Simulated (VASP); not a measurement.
# KRb2ScF6 (Fm-3m) in VASP: further runs, part 2 of 2

VASP 6.6.1. The steps go on from the part before.

**3. Single point, r2SCAN**

This run uses another cell than the first one, of 19.48 Å³/atom.

POSCAR reads:

```
KRb2ScF6
1.0
    0.0000000000      4.6012939200      4.6012939200
    4.6012939200      0.0000000000      4.6012939200
    4.6012939200      4.6012939200      0.0000000000
K Rb Sc F
1 2 1 6
Direct
    0.5000000000      0.5000000000      0.5000000000
    0.2500000000      0.2500000000      0.2500000000
    0.7500000000      0.7500000000      0.7500000000
    0.0000000000      0.0000000000      0.0000000000
    0.7797281782      0.2202718218      0.2202718218
    0.2202718218      0.7797281782      0.2202718218
    0.2202718218      0.7797281782      0.7797281782
    0.7797281782      0.2202718218      0.7797281782
    0.2202718218      0.2202718218      0.7797281782
    0.7797281782      0.7797281782      0.2202718218
```

INCAR.step1 reads:

```
SYSTEM = KRb2ScF6
PREC = Accurate ; ENCUT = 520
ISMEAR = -1 ; SIGMA = 0.02
LREAL = .False. ; LASPH = .True.
NELM = 80 ; NBANDS = 51
GGA = PE ; ALGO = Normal
EDIFF = 1E-4 ; LWAVE = .True.
LCHARG = .False.
```

INCAR.step2 reads:

```
SYSTEM = KRb2ScF6
PREC = Accurate ; ENCUT = 520
EDIFF = 1E-6 ; ISMEAR = -1
SIGMA = 0.02 ; LREAL = .False.
LASPH = .True. ; NELM = 80
ALGO = Normal ; ISIF = 2
LWAVE = .False. ; LCHARG = .False.
METAGGA = R2SCAN ; LMIXTAU = .True.
NBANDS = 51 ; ISTART = 1
```

KPOINTS reads:

```
Automatic mesh
0
Gamma
  6 6 6
  0 0 0
```

Potentials or basis: VASP PAW PBE potentials, release 64 (K_sv, Rb_sv, Sc_sv, F).

Started as:

```sh
cat potpaw_PBE.64/K_sv/POTCAR potpaw_PBE.64/Rb_sv/POTCAR potpaw_PBE.64/Sc_sv/POTCAR potpaw_PBE.64/F/POTCAR > POTCAR
cp INCAR.step1 INCAR
mpirun -np 1 vasp_std > vasp.out
cp INCAR.step2 INCAR
mpirun -np 1 vasp_std > vasp.out
```

OUTCAR:

```text
SYSTEM = KRb2ScF6
   PREC = Accurate
   ENCUT = 520
   EDIFF = 1E-6
   ISMEAR = -1
   LREAL = .False.
   LASPH = .True.
   NELM = 80
   ISIF = 2
   METAGGA = R2SCAN
   ISTART = 1

 ion  position               nearest neighbor table
   1  0.500  0.500  0.500-   5 2.57   6 2.57   7 2.57   8 2.57   9 2.57  10 2.57   2 3.98   2 3.98
                             2 3.98   3 3.98   2 3.98   3 3.98   3 3.98   3 3.98
   2  0.250  0.250  0.250-   5 3.27   8 3.27  10 3.27   6 3.27   7 3.27  10 3.27   7 3.27   8 3.27
                             9 3.27   5 3.27   6 3.27   9 3.27   1 3.98   4 3.98   4 3.98   4 3.98
   3  0.750  0.750  0.750-   7 3.27   8 3.27  10 3.27   5 3.27   6 3.27  10 3.27   5 3.27   8 3.27
                             9 3.27   6 3.27   7 3.27   9 3.27   4 3.98   1 3.98   1 3.98   4 3.98
   4  0.000  0.000  0.000-   5 2.03   6 2.03   7 2.03   8 2.03   9 2.03  10 2.03   3 3.98   3 3.98
                             2 3.98   3 3.98   3 3.98   2 3.98   2 3.98   2 3.98
   5  0.780  0.220  0.220-   4 2.03   1 2.57   3 3.27   2 3.27   3 3.27   2 3.27
   6  0.220  0.780  0.220-   4 2.03   1 2.57   3 3.27   2 3.27   3 3.27   2 3.27
   7  0.220  0.780  0.780-   4 2.03   1 2.57   3 3.27   3 3.27   2 3.27   2 3.27
   8  0.780  0.220  0.780-   4 2.03   1 2.57   3 3.27   3 3.27   2 3.27   2 3.27
[... 1061 lines left out ...]
     51       7.6276      0.00000

------------------------ aborting loop because EDIFF is reached ----------------------------------------

  FORCE on cell =-STRESS in cart. coord.  units (eV):
  Direction    XX          YY          ZZ          XY          YZ          ZX
  --------------------------------------------------------------------------------------
  -------------------------------------------------------------------------------------
  Total       -2.1478346     -2.1478346     -2.1478346     -0.0000000      0.0000000      0.0000000
  in kB      -17.6620659    -17.6620659    -17.6620659     -0.0000000      0.0000000      0.0000000
  external PRESSURE =     -17.6620659 kB  Pullay stress =       0.0000000 kB

 VOLUME and BASIS-vectors are now :
 -----------------------------------------------------------------------------
  energy-cutoff  :      520.00
  volume of cell :      194.84
      direct lattice vectors                 reciprocal lattice vectors
     0.000000000  4.601293920  4.601293920    -0.108665086  0.108665086  0.108665086
     4.601293920  0.000000000  4.601293920     0.108665086 -0.108665086  0.108665086
     4.601293920  4.601293920  0.000000000     0.108665086  0.108665086 -0.108665086

 POSITION                                       TOTAL-FORCE (eV/Angst)
 -----------------------------------------------------------------------------------
      4.60129      4.60129      4.60129        -0.000000     -0.000000     -0.000000
      2.30065      2.30065      2.30065         0.000000      0.000000     -0.000000
      6.90194      6.90194      6.90194        -0.000000      0.000000     -0.000000
      0.00000      0.00000      0.00000        -0.000000     -0.000000     -0.000000
      2.02707      4.60129      4.60129         0.086538     -0.000000     -0.000000
      4.60129      2.02707      4.60129        -0.000000      0.086538     -0.000000
      7.17552      4.60129      4.60129        -0.086538     -0.000000     -0.000000
      4.60129      7.17552      4.60129        -0.000000     -0.086538     -0.000000
      4.60129      4.60129      2.02707        -0.000000     -0.000000      0.086538
      4.60129      4.60129      7.17552        -0.000000     -0.000000     -0.086538
 -----------------------------------------------------------------------------------
    total drift:                                0.000000      0.000000      0.000000

  FREE ENERGIE OF THE ION-ELECTRON SYSTEM (eV)
  ---------------------------------------------------
  free  energy   TOTEN  =       -99.2598356316 eV

  energy  without entropy=      -99.2598356316  energy(sigma->0) =      -99.25983563
```

OUTCAR.step1:

```text
SYSTEM = KRb2ScF6
   PREC = Accurate
   ENCUT = 520
   ISMEAR = -1
   LREAL = .False.
   LASPH = .True.
[... 1108 lines left out ...]
      4.60129      7.17552      4.60129        -0.000000     -0.187663      0.000000
      4.60129      4.60129      2.02707        -0.000000      0.000000      0.187663
      4.60129      4.60129      7.17552        -0.000000      0.000000     -0.187663
 -----------------------------------------------------------------------------------
    total drift:                                0.000000      0.000000      0.000000

  FREE ENERGIE OF THE ION-ELECTRON SYSTEM (eV)
  ---------------------------------------------------
  free  energy   TOTEN  =       -53.0233197050 eV

  energy  without entropy=      -53.0233197050  energy(sigma->0) =      -53.02331971
```

OSZICAR.step1:

```text
N       E                     dE             d eps       ncg     rms          rms(c)
DAV:   1     0.100174207432E+04    0.10017E+04   -0.37390E+04  1632   0.151E+03
DAV:   2     0.418222348924E+02   -0.95992E+03   -0.93014E+03  2008   0.444E+02
DAV:   3    -0.541347582260E+02   -0.95957E+02   -0.95141E+02  2120   0.158E+02
DAV:   4    -0.611076034004E+02   -0.69728E+01   -0.69550E+01  2800   0.387E+01
DAV:   5    -0.613083979315E+02   -0.20079E+00   -0.20066E+00  2528   0.509E+00    0.192E+01
DAV:   6    -0.530613178190E+02    0.82471E+01   -0.32770E+01  2397   0.391E+01    0.865E+00
DAV:   7    -0.531187204898E+02   -0.57403E-01   -0.32852E+00  2208   0.840E+00    0.524E+00
DAV:   8    -0.530475467362E+02    0.71174E-01   -0.68259E-01  2184   0.473E+00    0.116E+00
DAV:   9    -0.530212991445E+02    0.26248E-01   -0.12698E-01  2664   0.180E+00    0.401E-01
DAV:  10    -0.530241850529E+02   -0.28859E-02   -0.27380E-02  2464   0.131E+00    0.273E-01
DAV:  11    -0.530232648508E+02    0.92020E-03   -0.59152E-03  2352   0.676E-01    0.117E-01
DAV:  12    -0.530233988154E+02   -0.13396E-03   -0.17134E-03  2394   0.260E-01    0.690E-02
DAV:  13    -0.530233197050E+02    0.79110E-04   -0.24688E-04  1824   0.140E-01
   1 F= -.53023320E+02 E0= -.53023320E+02  d E =-.462680E-13
```

Run time: 9.5 min. Hardware: 1 thread of AMD EPYC 9R14 (Zen 4), shared host; peak memory 0.43 GiB.

Results:

* Free energy: -99.2598 eV
* Pressure: -1.8 GPa
* Largest force: 0.087 eV/Å
* Band gap on the k mesh: 7.12 eV

Forces on the atoms (eV/Å):
```
K    0.000  0.000  0.000
Rb   0.000  0.000  0.000
Rb   0.000  0.000  0.000
Sc   0.000  0.000  0.000
F    0.087  0.000  0.000
F    0.000  0.087  0.000
F   -0.087  0.000  0.000
F    0.000 -0.087  0.000
F    0.000  0.000  0.087
F    0.000  0.000 -0.087
```

Caveat: the PAW data sets were made with another functional, which shifts forces and pressure a little. A k mesh can miss the band edges.
